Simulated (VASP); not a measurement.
# EuAl2Ge2 (P-3m1) in VASP: single point with PBEsol

Aim: the single point of EuAl2Ge2 with PBEsol.

All numbers are computed with VASP 6.6.1; they aren't measurements. Logs are shortened: lines on timing, memory, paths and dates and some standing lists are left out, and cuts for length are marked.

### 1 The crystal as given

The structure is trigonal, space group P-3m1 (No. 164). Conventional cell: a = 4.214 Å, b = 4.214 Å, c = 7.320 Å, α = 90.00°, β = 90.00°, γ = 120.00°. Eu (site symmetry -3m) is surrounded by 6 Ge at 3.13 Å and 6 Al at 3.60 Å. Around Al (site symmetry 3m) lie 4 Ge at 2.53 to 2.71 Å. Ge (site symmetry 3m) is surrounded by 4 Al at 2.53 to 2.71 Å.

### 2 Single point, PBEsol, non-collinear spin, typed start, spin-orbit coupling

File INCAR:

```
SYSTEM = EuAl2Ge2
PREC = Accurate
ENCUT = 520
EDIFF = 1E-7
ISMEAR = -1
SIGMA = 0.05
LREAL = .FALSE.
LASPH = .TRUE.
NELM = 150
ALGO = Normal
ISIF = 2
LWAVE = .FALSE.
LCHARG = .FALSE.
MAGMOM = 4.759 0 4.759 0 0 0 0 0 0 0 0 0 0 0 0
LORBIT = 11
LSORBIT = .TRUE.
GGA_COMPAT = .FALSE.
LORBMOM = .TRUE.
LMAXMIX = 6
GGA = PS
NBANDS = 66
KPAR = 4
```

File KPOINTS:

```
Automatic mesh
0
G
  8 8 4
  0 0 0
```

File POSCAR:

```
EuAl2Ge2
1.0
    4.2140000000      0.0000000000      0.0000000000
   -2.1070000000      3.6494310515      0.0000000000
    0.0000000000      0.0000000000      7.3200000000
Eu Al Ge
1 2 2
Direct
    0.0000000000      0.0000000000      0.0000000000
    0.3333333333      0.6666666667      0.6383000000
    0.6666666667      0.3333333333      0.3617000000
    0.3333333333      0.6666666667      0.2684000000
    0.6666666667      0.3333333333      0.7316000000
```

Potentials or basis: VASP PAW PBE potentials, release 64 (Eu, Al, Ge_d).

On the command line:

```
> cat potpaw_PBE.64/Eu/POTCAR potpaw_PBE.64/Al/POTCAR potpaw_PBE.64/Ge_d/POTCAR > POTCAR
> mpirun -np 4 vasp_ncl > vasp.out
```

OUTCAR:

```text
SYSTEM = EuAl2Ge2
   PREC = Accurate
   ENCUT = 520
   EDIFF = 1E-7
   ISMEAR = -1
   LREAL = .FALSE.
   LASPH = .TRUE.
   NELM = 150
   ISIF = 2
   LORBIT = 11
   LSORBIT = .TRUE.
   GGA = PS

 ion  position               nearest neighbor table
   1  0.000  0.000  0.000-   4 3.13   5 3.13   4 3.13   5 3.13   5 3.13   4 3.13
   2  0.333  0.667  0.638-   5 2.53   5 2.53   5 2.53   4 2.71   3 3.17   3 3.17   3 3.17
   3  0.667  0.333  0.362-   4 2.53   4 2.53   4 2.53   5 2.71   2 3.17   2 3.17   2 3.17
   4  0.333  0.667  0.268-   3 2.53   3 2.53   3 2.53   2 2.71   1 3.13   1 3.13   1 3.13
   5  0.667  0.333  0.732-   2 2.53   2 2.53   2 2.53   3 2.71   1 3.13   1 3.13   1 3.13

  LATTYP: Found a hexagonal cell.
 ALAT       =     4.2140000000
 C/A-ratio  =     1.7370669198

  Lattice vectors:

 A1 = (   4.2140000000,   0.0000000000,   0.0000000000)
 A2 = (  -2.1070000000,   3.6494310515,   0.0000000000)
 A3 = (   0.0000000000,   0.0000000000,   7.3200000000)

Analysis of symmetry for initial positions (statically):
=====================================================================
 Subroutine PRICEL returns:
 Original cell was already a primitive cell.

 Routine SETGRP: Setting up the symmetry group for a
 hexagonal supercell.

 Subroutine GETGRP returns: Found 12 space group operations
 (whereof 12 operations were pure point group operations)
 out of a pool of 24 trial point group operations.

The static configuration has the point symmetry D_3d.

Analysis of symmetry for dynamics (positions and initial velocities):
=====================================================================
 Subroutine PRICEL returns:
 Original cell was already a primitive cell.

 Routine SETGRP: Setting up the symmetry group for a
 hexagonal supercell.

 Subroutine GETGRP returns: Found 12 space group operations
 (whereof 12 operations were pure point group operations)
 out of a pool of 24 trial point group operations.

The dynamic configuration has the point symmetry D_3d.

Analysis of structural, dynamic, and magnetic symmetry:
=====================================================================
 Subroutine PRICEL returns:
 Original cell was already a primitive cell.

 Routine SETGRP: Setting up the symmetry group for a
 hexagonal supercell.

 Subroutine GETGRP returns: Found  2 space group operations
 (whereof  2 operations were pure point group operations)
 out of a pool of 24 trial point group operations.

The overall configuration has the point symmetry S_2 .

 Subroutine INISYM returns: Found  2 space group operations
 (whereof  2 operations are pure point group operations),
 and found     1 'primitive' translations

----------------------------------------------------------------------------------------

                                     Primitive cell

  volume of cell :     112.5721

  direct lattice vectors                    reciprocal lattice vectors
     4.214000000  0.000000000  0.000000000     0.237304224  0.137007658  0.000000000
    -2.107000000  3.649431052  0.000000000     0.000000000  0.274015315  0.000000000
     0.000000000  0.000000000  7.320000000     0.000000000  0.000000000  0.136612022

  length of vectors
     4.214000000  4.214000000  7.320000000     0.274015315  0.274015315  0.136612022

  position of ions in fractional coordinates (direct lattice)
     0.000000000  0.000000000  0.000000000
     0.333333333  0.666666667  0.638300000
     0.666666667  0.333333333  0.361700000
     0.333333333  0.666666667  0.268400000
     0.666666667  0.333333333  0.731600000

  ion indices of the primitive-cell ions
   primitive index   ion index
                 1           1
                 2           2
                 3           3
                 4           4
                 5           5

----------------------------------------------------------------------------------------

 KPOINTS: Automatic mesh

Automatic generation of k-mesh.
 Grid dimensions read from file:
 generate k-points for:    8    8    4

 Generating k-lattice:

  Cartesian coordinates                     Fractional coordinates (reciprocal lattice)
[... 80 lines left out ...]
     AMIX_MAG =   1.60;   BMIX_MAG =  1.00
  volume/ion in A,a.u.               =      22.51       151.93
  Fermi-wavevector in a.u.,A,eV,Ry     =   1.257345  2.376038 21.509691  1.580918
  Thomas-Fermi vector in A             =   2.391009
   LORBIT       =     11    0 simple, 1 ext, 2 COOP (PROOUT), +10 PAW based schemes
   GGA     = PS    functional components
   LHFCALC =     F    Hartree Fock is set to
   AEXX    =    0.0000 exact exchange contribution
   IVDW    =     0    specifies the selected vdW correction
   LEPSILON=     F    determine dielectric tensor
   LRPA    =     F    only Hartree local field effects (RPA)
  energy-cutoff  :      520.00
  volume of cell :      112.57
 maximum number of plane-waves:      6114
   NGX = 15   NGY = 15   NGZ = 27

 number of electron      50.9999992 magnetization       4.8406596      0.0053652      4.7833906

 Free energy of the ion-electron system (eV)
  ---------------------------------------------------
  ext. energy  EPLUGINS =         0.00000000
  ---------------------------------------------------
  free energy    TOTEN  =       -32.60649480 eV

  energy without entropy =      -32.58032136  energy(sigma->0) =      -32.59340808

 E-fermi :   5.0145     XC(G=0): -10.0988

 val. band max:        4.9874707997   @ k =   0.3750   0.0000   0.2500
 cond. band min:       5.0182545746   @ k =   0.1250   0.1250   0.0000
 fundamental gap:      0.0307837749
 Fermi energy:         5.0144931616

 k-point     1 :       0.0000    0.0000    0.0000
  band No.  band energies     occupation
      1     -36.3724      1.00000
      2     -33.3682      1.00000
      3     -19.3330      1.00000
      4     -19.3329      1.00000
      5     -19.3321      1.00000
      6     -19.3319      1.00000
[... 1573 lines left out ...]
     62       8.8005      0.00000
     63       8.9064      0.00000

 [... further k-points ...]

 [bands above 63 left out]

------------------------ aborting loop because EDIFF is reached ----------------------------------------

  FORCE on cell =-STRESS in cart. coord.  units (eV):
  Direction    XX          YY          ZZ          XY          YZ          ZX
  --------------------------------------------------------------------------------------
  -------------------------------------------------------------------------------------
  Total       -0.8788504     -0.8802177     -3.7317033     -0.0054341     -0.0037346      0.0044924
  in kB      -12.5081988    -12.5276588    -53.1112978     -0.0773402     -0.0531526      0.0639381
  external PRESSURE =     -26.0490518 kB  Pullay stress =       0.0000000 kB

 VOLUME and BASIS-vectors are now :
 -----------------------------------------------------------------------------
  energy-cutoff  :      520.00
  volume of cell :      112.57
      direct lattice vectors                 reciprocal lattice vectors
     4.214000000  0.000000000  0.000000000     0.237304224  0.137007658  0.000000000
    -2.107000000  3.649431052  0.000000000     0.000000000  0.274015315  0.000000000
     0.000000000  0.000000000  7.320000000     0.000000000  0.000000000  0.136612022

 POSITION                                       TOTAL-FORCE (eV/Angst)
 -----------------------------------------------------------------------------------
      0.00000      0.00000      0.00000        -0.000000      0.000000      0.000000
     -0.00000      2.43295      4.67236         0.001160     -0.000246     -0.292747
      2.10700      1.21648      2.64764        -0.001160      0.000246      0.292747
     -0.00000      2.43295      1.96469         0.000595      0.000085     -0.121377
      2.10700      1.21648      5.35531        -0.000595     -0.000085      0.121377
 -----------------------------------------------------------------------------------
    total drift:                                0.000000      0.000000     -0.000000

  FREE ENERGIE OF THE ION-ELECTRON SYSTEM (eV)
  ---------------------------------------------------
  free  energy   TOTEN  =       -32.6064947996 eV

  energy  without entropy=      -32.5803213633  energy(sigma->0) =      -32.59340808

 orbital moment (x)

 # of ion     p       d       f       tot
 ------------------------------------------------
  1        -0.009  -0.004  -0.245  -0.258
  2        -0.000   0.000   0.000  -0.000
  3        -0.000   0.000   0.000  -0.000
  4         0.000  -0.000   0.000   0.000
  5         0.000  -0.000   0.000   0.000
 ------------------------------------------------
           -0.009  -0.004  -0.245  -0.258

 orbital moment (y)

 # of ion     p       d       f       tot
 ------------------------------------------------
  1        -0.000   0.000  -0.002  -0.002
  2         0.000   0.000   0.000   0.000
  3         0.000   0.000   0.000   0.000
  4         0.000  -0.000   0.000   0.000
  5         0.000  -0.000   0.000   0.000
 ------------------------------------------------
            0.000   0.000  -0.002  -0.002

 orbital moment (z)

 # of ion     p       d       f       tot
 ------------------------------------------------
  1        -0.009  -0.005  -0.258  -0.272
  2        -0.000   0.000   0.000  -0.000
  3        -0.000   0.000   0.000  -0.000
  4         0.001   0.000   0.000   0.001
  5         0.001   0.000   0.000   0.001
 ------------------------------------------------
           -0.008  -0.005  -0.258  -0.271

 Spin-Orbit-Coupling matrix elements

 Ion:    1  E_soc:     -1.1564406
 l=   1
     0.0000000    -0.1525699    -0.1524797
    -0.1525699     0.0000000    -0.1526249
    -0.1524797    -0.1526249     0.0000000
 l=   2
     0.0000000    -0.0002012     0.0000000    -0.0002002    -0.0007504
    -0.0002012     0.0000000    -0.0005080    -0.0002031    -0.0002007
     0.0000000    -0.0005080     0.0000000    -0.0005117     0.0000000
    -0.0002002    -0.0002031    -0.0005117     0.0000000    -0.0002004
    -0.0007504    -0.0002007     0.0000000    -0.0002004     0.0000000
 l=   3
     0.0000000    -0.0051904     0.0000000     0.0000000     0.0000000    -0.0039622    -0.0222970
    -0.0051904     0.0000000    -0.0086625     0.0000000    -0.0060632    -0.0103450    -0.0038747
     0.0000000    -0.0086625     0.0000000    -0.0139935    -0.0024110    -0.0062846     0.0000000
     0.0000000     0.0000000    -0.0139935     0.0000000    -0.0208272     0.0000000     0.0000000
[... 69 lines left out ...]
 l=   2
     0.0000000    -0.0001930     0.0000000    -0.0001935    -0.0007797
    -0.0001930     0.0000000    -0.0005823    -0.0001933    -0.0001935
     0.0000000    -0.0005823     0.0000000    -0.0005810     0.0000000
    -0.0001935    -0.0001933    -0.0005810     0.0000000    -0.0001930
    -0.0007797    -0.0001935     0.0000000    -0.0001930     0.0000000
 l=   3
     0.0000000     0.0000000     0.0000000     0.0000000     0.0000000     0.0000000     0.0000000
     0.0000000     0.0000000     0.0000000     0.0000000     0.0000000     0.0000000     0.0000000
     0.0000000     0.0000000     0.0000000     0.0000000     0.0000000     0.0000000     0.0000000
     0.0000000     0.0000000     0.0000000     0.0000000     0.0000000     0.0000000     0.0000000
     0.0000000     0.0000000     0.0000000     0.0000000     0.0000000     0.0000000     0.0000000
     0.0000000     0.0000000     0.0000000     0.0000000     0.0000000     0.0000000     0.0000000
     0.0000000     0.0000000     0.0000000     0.0000000     0.0000000     0.0000000     0.0000000

 total charge

# of ion       s       p       d       f       tot
--------------------------------------------------
    1        2.033   5.743   0.375   6.578  14.729
    2        0.404   0.344   0.000   0.000   0.748
    3        0.404   0.344   0.000   0.000   0.748
    4        1.127   1.361   9.989   0.000  12.477
    5        1.127   1.361   9.989   0.000  12.477
--------------------------------------------------
tot          5.094   9.154  20.353   6.578  41.179

 magnetization (x)

# of ion       s       p       d       f       tot
--------------------------------------------------
    1       -0.006  -0.065   0.062   4.629   4.619
    2       -0.001  -0.002   0.000   0.000  -0.004
    3       -0.001  -0.002   0.000   0.000  -0.004
    4       -0.005  -0.019   0.003   0.000  -0.021
    5       -0.005  -0.019   0.003   0.000  -0.021
--------------------------------------------------
tot         -0.018  -0.108   0.067   4.629   4.570

 magnetization (y)

# of ion       s       p       d       f       tot
--------------------------------------------------
    1       -0.000  -0.000   0.000   0.005   0.005
    2       -0.000  -0.000   0.000   0.000  -0.000
    3       -0.000  -0.000   0.000   0.000  -0.000
    4       -0.000  -0.000   0.000   0.000  -0.000
    5       -0.000  -0.000   0.000   0.000  -0.000
--------------------------------------------------
tot         -0.000  -0.000   0.000   0.005   0.005

 magnetization (z)

# of ion       s       p       d       f       tot
--------------------------------------------------
    1       -0.006  -0.065   0.061   4.575   4.565
    2       -0.001  -0.002   0.000   0.000  -0.003
    3       -0.001  -0.002   0.000   0.000  -0.003
    4       -0.004  -0.019   0.003   0.000  -0.021
    5       -0.004  -0.019   0.003   0.000  -0.021
--------------------------------------------------
tot         -0.017  -0.107   0.066   4.575   4.517
```

Run time: 15 min. Hardware: 4 MPI ranks of Intel Xeon Platinum 8488C (Sapphire Rapids), shared host; peak memory 1.5 GiB.

What came out:

```
Free energy                                           : -32.6065 eV
Pressure                                              : -2.6 GPa
Largest force                                         : 0.293 eV/Å
Net moment                                            : 6.81 μB per cell
Valence electrons inside the program's atomic spheres : Eu 14.73; Al 0.75; Ge 12.48
```

Forces in eV/Å, atoms in the order of the input:
```
Eu   0.000  0.000  0.000
Al   0.001  0.000 -0.293
Al  -0.001  0.000  0.293
Ge   0.001  0.000 -0.121
Ge  -0.001  0.000  0.121
```

Stress tensor (GPa, compression positive):
```
-1.25 -0.01  0.01
-0.01 -1.25 -0.01
 0.01 -0.01 -5.31
```

Moments on the atoms (μB; x, y, z):
```
Eu   4.62  0.01  4.57
Al   0.00  0.00  0.00
Al   0.00  0.00  0.00
Ge  -0.02  0.00 -0.02
Ge  -0.02  0.00 -0.02
```

Caveat: the PAW data sets were made with another functional, which shifts forces and pressure a little; without U or exact exchange the f levels are misplaced, which can shift volumes.
